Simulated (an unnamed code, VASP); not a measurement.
# Cross-check of AlP between VASP and the unnamed code, part 2 of 2

Aim: how closely do two programs agree when they are given the same cell, functional and k mesh? The cell is taken from a series of runs on this material, whose earlier steps may have relaxed, scaled, displaced or heated it; both programs get it as it stands.

VASP 6.6.1 and the unnamed code.

So far: The starting structure; VASP: zone-centre phonons, LDA.

### Step 3. The unnamed code: zone-centre phonons, LDA

Level of this step: the unnamed code beside VASP: Kohn-Sham DFT, plane waves, LDA (unnamed code).

The unnamed code runs on its default PAW (the set named soft_2) files.

The same cell, functional (in two slightly different forms) and mesh now go to the unnamed code, which takes its cutoff from its data sets.

Contents of input.yaml:

```yaml
crystal:
  lattice:
    - [0.0, 2.7255, 2.7255]
    - [2.7255, 0.0, 2.7255]
    - [2.7255, 2.7255, 0.0]
  atoms:
    - { symbol: Al, position: [0.0, 0.0, 0.0] }
    - { symbol: P, position: [0.25, 0.25, 0.25] }
kpoints:
  mp_grid: { grid: [8, 8, 8] }
hamiltonian:
  xc: lda
scf:
  occupations: { method: fixed }
output:
  eigenvalues: true
phonons:
  method: dfpt
  dielectric: true
  rigid_motions: translations
```

Launch:

```bash
dft run input.yaml --threads 4 --pin off --max-ram 9216MiB --backend cpu --events-out ev --progress --plain --runs-dir out
```

Numbers of over 12 decimals in the logs are rounded to 6 here.

The log of the run:

```text
Engine: dft, aarch64-unknown-linux-gnu
Pseudopotentials: kind: paw
Pseudopotential: Al, paw, valence charge 3, recommended cutoff 420 eV (normal), Al.paw
Pseudopotential: P, paw, valence charge 5, recommended cutoff 420 eV (normal), P.paw
Functional definition: SPW92
  exchange = slater_x
  correlation = pw_c
Crystal: 2 atoms, lattice volume = 40.492 Å³
Basis set: ecut = 420 eV, 749 PW (Γ), exchange–correlation on 54×54×54 points (8 copies of the dense FFT grid, shifted against one another)
Bands: 8, of which v1, the nominal top of the filled ones, is band 4 counted from 1 (3 counted from 0)
Symmetry: 24 space group operations
k-points: 95 of 512 (irreducible under 4 space group operations, time reversal used)
Non-local potential: Al, projectors of the file, l = 0: 2, l = 1: 2, l = 2: 1
Non-local potential: P, projectors of the file, l = 0: 2, l = 1: 2, l = 2: 2
PAW form: soft (Blöchl's): semilocal exchange-correlation on the pseudo side does not see the compensation charge
PAW frozen core: Al, regenerated for the run's functional, and the local potential with it (the file was generated under x = pbe(κ = 0.804, μ = 0.219515), c = pbe(β = 0.066725))
PAW frozen core: P, regenerated for the run's functional, and the local potential with it (the file was generated under x = pbe(κ = 0.804, μ = 0.219515), c = pbe(β = 0.066725))
PAW one-centre angular grid: Al, 110 points (default); XC on 64 Gauss nodes
PAW one-centre angular grid: P, 110 points (default); XC on 64 Gauss nodes
Initial density: superposition of atomic densities (neutral atoms: chi_scale 0, normalization atom), corrected by the library's trained network
Initial wavefunctions: pseudopotential atomic-orbital guess
Functional: x = slater, c = lda
SCF iter   1: F=—  HF=-1240.042787 eV  |F-HF|=—  |Δ(HF+E_count)|=         —  Δρ=4.30e-3  dr2=7.57e-3  ethr=1.77e-3  ⟨swp⟩=5.4  Hψ=5592  notcnv=0  defer=176
preconditioner: auto → none  [insulator: Δε(μ)=1.400 eV  Ē_g=9.888 eV  n_scr=8 (ndim 8)  ℏωp=16.5 eV  f_vac=0.000  ε∞_Penn≈3.8]
SCF iter   2: F=—  HF=-1240.040573 eV  |F-HF|=—  |Δ(HF+E_count)|=   2.21e-3  Δρ=1.93e-3  dr2=9.17e-4  ethr=9.46e-5  ⟨swp⟩=2.6  Hψ=1929  notcnv=0  defer=180
SCF iter   3: F=—  HF=-1240.040378 eV  |F-HF|=—  |Δ(HF+E_count)|=   1.95e-4  Δρ=4.97e-4  dr2=8.51e-5  ethr=1.15e-5  ⟨swp⟩=2.6  Hψ=1139  notcnv=0  defer=180
SCF iter   4: F=—  HF=-1240.040365 eV  |F-HF|=—  |Δ(HF+E_count)|=   1.30e-5  Δρ=3.15e-5  dr2=3.29e-7  ethr=1.06e-6  ⟨swp⟩=2.1  Hψ=1060  notcnv=0  defer=169
SCF iter   5: F=—  HF=-1240.040366 eV  |F-HF|=—  |Δ(HF+E_count)|=   4.19e-7  Δρ=6.44e-6  dr2=1.19e-8  ethr=4.11e-9  ⟨swp⟩=2.1  Hψ=1163  notcnv=0  defer=151
SCF iter   6: F=—  HF=-1240.040366 eV  |F-HF|=—  |Δ(HF+E_count)|=   1.74e-9  Δρ=9.50e-7  dr2=4.17e-10  ethr=1.49e-10  ⟨swp⟩=2.4  Hψ=1145  notcnv=0  defer=151
SCF iter   7: F=-1240.040366 eV  HF=-1240.040366 eV  |F-HF|=5.00e-12  |Δ(HF+E_count)|=  2.08e-10  Δρ=1.40e-7  dr2=8.44e-12  ethr=1.25e-12  ⟨swp⟩=10.7  Hψ=6121  notcnv=0
SCF 1 converged in 7 iterations: F = -1240.040366 eV  dr2 = 8.44e-12
  greatest PAW one-centre occupation: 0.777 electrons in one spin orbital (limit 2), on the P atom at site 1 (counted from 0), in its partial waves of l = 0
DFPT response loops at Γ: preconditioner auto → none (the input reference at scf.mixing.eps_inf says where Resta's filter doesn't serve); β = 0.50; Broyden in place of MSR1
── the response to a field inside a basis, on 8×8×8 k-points: an SCF that follows is theirs, and a resumed run solves both again ──
Bands: 5, of which v1, the nominal top of the filled ones, is band 4 counted from 1 (3 counted from 0)
k-points: 60 of 512 (irreducible under 6 space group operations, time reversal used)
Initial density: handed on by an earlier stage of this run
Initial wavefunctions: pseudopotential atomic-orbital guess (no wavefunctions were taken with the density)
Eigensolver: Dense (60 Hₖ)
SCF iter   1: F=—  HF=-1240.041375 eV  |F-HF|=—  |Δ(HF+E_count)|=         —  Δρ=8.89e-5  dr2=1.61e-6  ethr=1.00e-1
preconditioner: auto → none  [insulator: Δε(μ)=1.642 eV  Ē_g=7.736 eV  n_scr=8 (ndim 8)  ℏωp=16.5 eV  f_vac=0.000  ε∞_Penn≈5.6]
SCF iter   2: F=—  HF=-1240.041375 eV  |F-HF|=—  |Δ(HF+E_count)|=   4.27e-8  Δρ=4.37e-5  dr2=1.47e-7  ethr=2.01e-8
SCF iter   3: F=-1240.041375 eV  HF=-1240.041375 eV  |F-HF|=2.62e-8  |Δ(HF+E_count)|=   1.00e-7  Δρ=1.91e-5  dr2=2.51e-8  ethr=1.84e-9
SCF 1 converged in 3 iterations: F = -1240.041375 eV  dr2 = 2.51e-8
DFPT response loops at Γ: mixed as the last ones told, above
WARN: field response: ε∞ stands inside a basis, on 8×8×8 points; the force constants stand on the 8×8×8 k-mesh, whose period is 13.21 times the interband length at k = (0.0000, 0.0000, 0.0000), direct gap 3.148 eV, under 14: take them and everything formed from them as unconverged, and compare with a denser kpoints.mp_grid
SCF converged after 7 iterations
Free energy (F): -1240.040366 eV
Harris-Foulkes:  -1240.040366 eV  (|F-HF|=5.00e-12)
Internal energy: -1240.040366 eV  (E = F + TS)
E sigma→0 (E₀):  -1240.040366 eV
Fermi energy:    4.913452 eV
--- Per-component energies (eV) ---
  E_band       = 3.529539
  E_kinetic    = 94.216962
  E_local      = -83.752395  (includes V_loc(G=0)·N_el)
  E_nonlocal   = 46.651136
  E_hartree    = 24.694130
  E_xc         = -100.786925
  E_vxc        = -90.507221  (∫ρ·V_xc dr)
  E_paw        = -983.562426  (= ΣΔE_a)
  E_vpaw       = -12.467203  (= ΣTr[D̂ρ^β])
  E_aug_tail   = -0.000001  (compensation charges beyond the density's cutoff)
  E_ewald      = -237.673915
  E_core_change = 0.173068  (= ΣΔE_core)
  E_smearing   = -0.000000  (= −TS)
  E_closure    = -0.000000  (closes the sum)
  Σ components = -1240.040366   (vs F -1240.040366, Δ=0.00e0)
--- Band table (eV; the first three rows and the last of 95) ---
  k-point 0: bands = ["-6.6233", "4.9135", "4.9135", "4.9135", "8.0616", "9.3956", "9.3956", "9.3956"]
  k-point 1: bands = ["-6.4492", "3.6645", "4.7633", "4.7633", "8.4977", "9.6795", "9.6795", "9.9022"]
  k-point 2: bands = ["-5.9585", "1.6955", "4.4666", "4.4666", "8.1132", "9.9826", "9.9826", "11.7205"]
  k-point 94: bands = ["-4.1924", "-0.0563", "1.6863", "2.0492", "9.1313", "10.7762", "10.9241", "11.1825"]
--- Phonons (Γ-DFPT): 2 representative perturbations + reference, on 95 of 512 k-points (Σ response iterations 6) ---
  k mesh reduced under 4 symmetry operations, with k and −k counted as one. Each operation leaves every solved perturbation unchanged. A smaller set is not considered because the run solves the response to a homogeneous field
  ASR residual: 1.350e-4 → 0.000e0 eV/Å²; symmetrization residual: 2.278e-7 eV/Å²
  ASR residual per site (eV/Å²): 2.82e-5 1.35e-4
  Γ frequencies (cm⁻¹): 0.00 0.00 0.00 435.26 435.26 435.26
  ε∞ (high-frequency dielectric tensor):
        8.342870     0.000000     0.000000
        0.000000     8.342870     0.000000
        0.000000     0.000000     8.342870
  ε⁰ (static dielectric tensor: ions relaxed, cell fixed):
       10.541759     0.000000    -0.000000
        0.000000    10.541759     0.000000
       -0.000000     0.000000    10.541759
  ε⁰ − ε∞ (ionic part):
        2.198889     0.000000    -0.000000
        0.000000     2.198889     0.000000
       -0.000000     0.000000     2.198889
  softest optical mode at Γ: 435.26 cm⁻¹; the repairs (sum rule, projections) moved no ω² at Γ by more than (1.10 cm⁻¹)²
  Born effective charges Z* (e; rows j = field, columns β = displacement):
    site 0:
         2.22336    0.00000   -0.00000
         0.00000    2.22336    0.00000
         0.00000    0.00000    2.22336
    site 1:
        -2.22336   -0.00000    0.00000
        -0.00000   -2.22336   -0.00000
        -0.00000   -0.00000   -2.22336
  Z* charge neutrality: 2.866e-4 e pre-enforcement
  solved inside a basis spanned on kpoints, on 8×8×8 k-points, its susceptibility summed on 12×12×12: ε∞ is read to err by 2.3e-2, Z* by 7.6e-3 e (field_mesh: kpoints solves on kpoints); Z* is corrected for what the basis lacks
  optical modes at Γ without the LO–TO term, one row a degenerate level:
      ω (cm⁻¹)  modes    IR ((D/Å)²/amu)
        435.26      3            23.7267
  optical modes at Γ + LO–TO along q̂ = [1.0000, 0.0000, 0.0000]:
      ω (cm⁻¹)  modes    IR ((D/Å)²/amu)
        435.26      2            15.8178
        489.27      1             7.9089
  optical modes at Γ + LO–TO along q̂ = [0.0000, 1.0000, 0.0000]:
      ω (cm⁻¹)  modes    IR ((D/Å)²/amu)
        435.26      2            15.8178
        489.27      1             7.9089
  optical modes at Γ + LO–TO along q̂ = [0.0000, 0.0000, 1.0000]:
      ω (cm⁻¹)  modes    IR ((D/Å)²/amu)
        435.26      2            15.8178
        489.27      1             7.9089
```

The job ended after 5.6 s (4 threads of Arm Neoverse V2, shared host; peak memory 0.39 GiB).

### Step 4. Side by side

Known differences besides the potentials themselves: fixed occupations in the unnamed code, narrow Gaussian smearing in VASP; VASP's response is taken on the typed mesh, the unnamed code refines its own for the field response alone; the cutoff is 420 eV in the unnamed code and 500 eV in VASP; VASP's log shows a relativistic correction to its local exchange, the unnamed code's none. Total energies have different zeros and are not compared.

Both answers:

| quantity | unnamed code | VASP | difference |
| --- | --- | --- | --- |
| ε∞ xx | 8.34 | 8.60 | -3.01 % |
| ε∞ yy | 8.34 | 8.60 | -3.01 % |
| ε∞ zz | 8.34 | 8.60 | -3.01 % |
| Born charge of Al1 (mean of the diagonal) (e) | 2.22 | 2.24 | -0.01 |
| Born charge of P2 (mean of the diagonal) (e) | -2.22 | -2.24 | +0.01 |
| optical mode 1 to 3 (cm⁻¹) | 435.3 | 435.5 | -0.06 % |

Modes are paired by rising frequency, not by their patterns, so a pair may set unlike modes beside each other; they are those without the splitting of longitudinal modes.

### Step 5. Results

| Property | Result |
| --- | --- |
| r.m.s. difference of the optical zone-centre modes, each program's sorted by frequency (zone-centre phonons, LDA) | 0.26 cm⁻¹ |
| difference in ε∞ xx (zone-centre phonons, LDA) | -3.0 % |

The r.m.s. difference of the optical zone-centre modes, each program's sorted by frequency is 0.26 cm⁻¹ (zone-centre phonons, LDA). Among the rows given in per cent, the largest difference of the zone-centre phonons, LDA pair is in ε∞ xx, -3.0 %. How closely two codes agree says nothing of how well the functional describes the real material.

[Lines on the potential files, build, host, timing and source positions are cut from VASP's logs without a mark.]

[Logs are printed without paths, hosts, clocks, repeated set-up lines and the standing remarks that a program may print on its own settings, such as how far it seeks lower states.]

[Hosts, paths, dates, database ids (printed as entryN), source tags and the programs' standing remarks are cut or masked in the printed files.]

[VASP runs that did not converge can be left out without a line of their own.]
